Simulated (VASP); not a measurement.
# NdMg2: molecular dynamics, part 3 of 3

Wanted: temperature, pressure and structure of NdMg2 along a short trajectory. The start is a cell from a database of measured crystal structures.

VASP 6.6.1; PBEsol, 4f electrons in the core; plane waves and PAW (Nd_3, Mg).

Still holding for the runs below: The data set Nd_3 holds the 4f electrons frozen in the core, so no f bands or f moments appear.

So far. Step 2 (Relax the host): The run ended after 3 ionic steps, 0.022 eV below its first step, once forces and stress met EDIFFG = -0.02.

### Step 3. Molecular dynamics (continued)

OUTCAR, selected parts (step 3):

```text
 Found      4 irreducible k-points:

   k-points           NKPTS =      4   k-points in BZ     NKDIM =      4   number of bands    NBANDS=     84

   dimension x,y,z NGX =    32 NGY =   32 NGZ =   32
   dimension x,y,z NGXF=    64 NGYF=   64 NGZF=   64

   ENCUT  =  220.0 eV  16.17 Ry    4.02 a.u.  10.37 10.37 10.37*2*pi/ulx,y,z

   NELECT =     120.0000    total number of electrons

 E-fermi :   2.9123

 k-point     1 :       0.2500    0.2500    0.2500
  band No.  band energies     occupation
    ...
     57       2.6115      1.99407
     58       2.6550      1.98633
     59       2.8235      1.69600
     60       2.8697      1.39090
     61       2.9560      0.60096
     62       3.0111      0.25809
     63       3.0360      0.16767
     64       3.0617      0.10547
     65       3.2085      0.00648
     66       3.6864      0.00000
    ...

 k-point     2 :      -0.2500    0.2500    0.2500
  band No.  band energies     occupation
    ...
     57       2.6635      1.98388
     58       2.6909      1.97278
     59       2.7808      1.85429
     60       2.8934      1.18094
     61       2.9641      0.53777
     62       3.0047      0.28686
     63       3.0548      0.11960
     64       3.1180      0.03673
     65       3.1724      0.01299
     66       3.4774      0.00004
    ...

  Total        4.3661697      3.4321632      3.5374351      0.6386119      1.6893805      1.4157976
  in kB       11.0931902      8.7201465      8.9876122      1.6225304      4.2922332      3.5971372
  external PRESSURE =       9.6003163 kB  Pullay stress =       0.0000000 kB

  energy-cutoff  :      220.00
  volume of cell :      630.60
      direct lattice vectors                 reciprocal lattice vectors
     8.575344553  0.000000000  0.000000000     0.116613390  0.000000000  0.000000000
     0.000000000  8.575344553  0.000000000     0.000000000  0.116613390  0.000000000
     0.000000000  0.000000000  8.575344553     0.000000000  0.000000000  0.116613390

 POSITION                                       TOTAL-FORCE (eV/Angst)
 -----------------------------------------------------------------------------------
      6.51636      6.49881      6.35123        -0.229655      0.059048      0.214805
      2.19382      2.22079      6.37616        -0.016768     -0.336554      0.179614
      2.23490      6.55827      2.11886        -0.194778     -0.163860      0.034133
      6.57290      2.28850      2.07550        -0.251562     -0.204906      0.071457
      4.14451      4.25909      4.20198         0.033771     -0.229963      0.320351
      0.07460      8.40655      4.30787        -0.264114     -0.024473      0.102560
      8.54289      4.32638      0.06514        -0.238191     -0.365038      0.148706
      4.12862      8.43361      0.12831         0.042951     -0.020532     -0.151104
      3.22421      0.96924      3.37222        -0.078120      0.203076     -0.394952
      7.38258      5.27268      3.22173         0.525061      0.179148      0.169567
      7.42803      1.11612      7.64335         0.023729      0.004180     -0.386659
      2.98944      5.24233      7.49976         0.598057      0.264928      0.290612
      3.29366      3.14029      1.17648        -0.110130      0.102857     -0.176542
      7.34558      7.60213      1.09113         0.154505     -0.210493      0.232100
      7.50081      3.11795      5.41940         0.298880      0.431010     -0.048815
      3.25046      7.35738      5.33535        -0.126422      0.209232      0.369947
      1.12413      3.10740      3.16194        -0.249512      0.674458      0.626788
      5.24077      7.31705      3.20812         0.304369      0.366288      0.012792
      5.22278      3.19718      7.56631         0.311345     -0.138425     -0.437051
      0.93777      7.51986      7.69727         0.378650      0.032464     -0.414599
      1.04813      1.22791      1.20503        -0.013038     -0.783359     -0.618271
      5.44448      5.23585      1.03864        -0.385729      0.417846     -0.123407
      5.54179      1.19969      5.08252        -0.408481     -0.531072      0.471233
      0.99174      5.29556      5.48274        -0.103869      0.059876     -0.489619
 -----------------------------------------------------------------------------------
    total drift:                                0.000949     -0.004264      0.003646

  FREE ENERGIE OF THE ION-ELECTRON SYSTEM (eV)
  ---------------------------------------------------
  free  energy   TOTEN  =       -69.5805062650 eV

  energy  without entropy=      -69.2770796000  energy(sigma->0) =      -69.42879293

[... 5 further parts left out ...]
```

Rows from the run:

| time (fs) | T (K) | potential (meV/atom) | conserved (meV/atom) |
| --- | --- | --- | --- |
| 2.0 | 600 | 0.0 | 0.00 |
| 22.0 | 411 | 23.5 | 0.02 |
| 42.0 | 196 | 50.0 | 0.04 |
| 62.0 | 259 | 42.3 | -0.01 |
| 82.0 | 340 | 32.1 | -0.04 |
| 102.0 | 317 | 35.0 | -0.06 |
| 122.0 | 286 | 38.8 | -0.08 |
| 142.0 | 239 | 44.7 | -0.08 |
| 160.0 | 243 | 44.1 | -0.09 |
| 180.0 | 283 | 39.1 | -0.11 |
| 200.0 | 247 | 43.7 | -0.09 |
| 220.0 | 249 | 43.4 | -0.10 |
| 240.0 | 389 | 26.0 | -0.14 |
| 260.0 | 456 | 17.7 | -0.18 |
| 280.0 | 345 | 31.4 | -0.08 |
| 300.0 | 316 | 35.3 | 0.07 |

Mean square displacement at the end: Nd 0.029 Å², Mg 0.038 Å².

Positions (Å) and forces (eV/Å) at 300.0 fs:

```xyz
24
Lattice="8.575 0.000 0.000 0.000 8.575 0.000 0.000 0.000 8.575" Properties=species:S:1:pos:R:3:forces:R:3 pbc="T T T"
Nd    6.516    6.499    6.351   -0.230    0.059    0.215
Nd    2.194    2.221    6.376   -0.017   -0.337    0.180
Nd    2.235    6.558    2.119   -0.195   -0.164    0.034
Nd    6.573    2.288    2.076   -0.252   -0.205    0.071
Nd    4.145    4.259    4.202    0.034   -0.230    0.320
Nd    0.075    8.407    4.308   -0.264   -0.024    0.103
Nd    8.543    4.326    0.065   -0.238   -0.365    0.149
Nd    4.129    8.434    0.128    0.043   -0.021   -0.151
Mg    3.224    0.969    3.372   -0.078    0.203   -0.395
Mg    7.383    5.273    3.222    0.525    0.179    0.170
Mg    7.428    1.116    7.643    0.024    0.004   -0.387
Mg    2.989    5.242    7.500    0.598    0.265    0.291
Mg    3.294    3.140    1.176   -0.110    0.103   -0.177
Mg    7.346    7.602    1.091    0.155   -0.210    0.232
Mg    7.501    3.118    5.419    0.299    0.431   -0.049
Mg    3.250    7.357    5.335   -0.126    0.209    0.370
Mg    1.124    3.107    3.162   -0.250    0.674    0.627
Mg    5.241    7.317    3.208    0.304    0.366    0.013
Mg    5.223    3.197    7.566    0.311   -0.138   -0.437
Mg    0.938    7.520    7.697    0.379    0.032   -0.415
Mg    1.048    1.228    1.205   -0.013   -0.783   -0.618
Mg    5.444    5.236    1.039   -0.386    0.418   -0.123
Mg    5.542    1.200    5.083   -0.408   -0.531    0.471
Mg    0.992    5.296    5.483   -0.104    0.060   -0.490
```

Numbers from this step:

| Item | Value |
| --- | --- |
| electronic cycles | 636 |
| electrons | 120 |
| mean temperature over the second half | 315.9 K |
| mean potential energy over the second half | -2.899 eV/atom |
| drift of conserved energy | 0.4451 meV/atom/ps |

Second half of the stage. Pair distribution g(r) against r; read off at these points:

| r (Å) | Mg-Mg | Mg-Nd | Nd-Nd |
| --- | --- | --- | --- |
| 0.04 | 0 | 0 | 0 |
| 0.21 | 0 | 0 | 0 |
| 0.47 | 0 | 0 | 0 |
| 0.64 | 0 | 0 | 0 |
| 0.90 | 0 | 0 | 0 |
| 1.07 | 0 | 0 | 0 |
| 1.24 | 0 | 0 | 0 |
| 1.50 | 0 | 0 | 0 |
| 1.67 | 0 | 0 | 0 |
| 1.84 | 0 | 0 | 0 |
| 2.10 | 0 | 0 | 0 |
| 2.27 | 0 | 0 | 0 |
| 2.53 | 0 | 0 | 0 |
| 2.70 | 0.099 | 0 | 0 |
| 2.87 | 2.99 | 0 | 0 |
| 3.04 | 6.85 | 0 | 0 |
| 3.13 | 4.39 | 0.098 | 0 |
| 3.30 | 0.63 | 2.60 | 0.619 |
| 3.47 | 0 | 7.62 | 1.96 |
| 3.73 | 0 | 4.68 | 2.53 |
| 3.90 | 0 | 0.728 | 3.99 |
| 4.16 | 0 | 0 | 0.195 |
| 4.33 | 0 | 0 | 0 |
| 4.50 | 0 | 0 | 0 |
| 4.76 | 0 | 0 | 0 |
| 4.93 | 0.609 | 0 | 0 |
| 5.10 | 1.94 | 0.042 | 0 |
| 5.27 | 3.85 | 0.823 | 0 |
| 5.36 | 2.90 | 1.97 | 0 |
| 5.53 | 0.701 | 3.99 | 0.189 |
| 5.79 | 0.565 | 1.80 | 1.29 |
| 5.96 | 2.28 | 0.288 | 3.64 |

From every step, with the plain mean of all displacements taken off; figures from the saved frames alone differ a little. The mean square displacement by time:

| time (fs) | Nd (Å²) | Mg (Å²) |
| --- | --- | --- |
| 10 | 0.0012 | 0.0057 |
| 20 | 0.0046 | 0.0198 |
| 30 | 0.0099 | 0.0355 |
| 40 | 0.0163 | 0.0459 |
| 50 | 0.0233 | 0.048 |
| 60 | 0.0301 | 0.0432 |
| 70 | 0.0365 | 0.0356 |
| 80 | 0.0424 | 0.0288 |
| 90 | 0.0477 | 0.0249 |
| 100 | 0.0527 | 0.0236 |
| 110 | 0.0575 | 0.0241 |
| 120 | 0.0621 | 0.0257 |
| 130 | 0.0664 | 0.0277 |
| 140 | 0.07 | 0.0293 |
| 150 | 0.0728 | 0.0297 |
| 160 | 0.0742 | 0.0292 |
| 170 | 0.074 | 0.029 |
| 180 | 0.072 | 0.0307 |
| 190 | 0.0682 | 0.0343 |
| 200 | 0.063 | 0.0383 |
| 210 | 0.0567 | 0.0402 |
| 220 | 0.05 | 0.038 |
| 230 | 0.0435 | 0.0321 |
| 240 | 0.0377 | 0.0251 |
| 250 | 0.0333 | 0.0204 |
| 260 | 0.0304 | 0.0203 |
| 270 | 0.0291 | 0.0243 |
| 280 | 0.0292 | 0.0297 |
| 290 | 0.0306 | 0.0333 |

### Step 4. Outcome

```
stage 1 (nve, 600 to 600 K) : mean temperature over the second half 316 K
```

**Reading.** Over the second half of the last stage the temperature averages 316 K (started at 600 K, with no thermostat). The stage lasts 298 fs, and over its second half the mean square displacements average 0.050 Å² for Nd and 0.030 Å² for Mg. In the last stage all atoms vibrate about fixed places. The run is short and the cell small, so averages carry sampling noise and a crystal can overheat past its melting point. Pair distances beyond half the cell's width count periodic images.

Wall times of the underlying runs (VASP, PBEsol, NdMg2), all on 4 MPI ranks of AMD EPYC 9R45 (Zen 5), shared host:

| run | atoms | k-mesh | cutoff | wall time |
| --- | --- | --- | --- | --- |
| cell relaxation | 6 | 5×5×5 | 350 eV | 18 s |
| dynamics of 150 steps | 24 | 2×2×2 | 220 eV | 5.3 min |

[Lines on the potential files, build, host, timing and source positions are cut from VASP's logs without a mark.]

[Logs are printed without paths, hosts, clocks, repeated set-up lines and the standing remarks that a program may print on its own settings, such as how far it seeks lower states.]

[Hosts, paths, dates, database ids (printed as entryN), source tags and the programs' standing remarks are cut or masked in the printed files.]

[Runs that stopped without an error message from VASP are left out.]
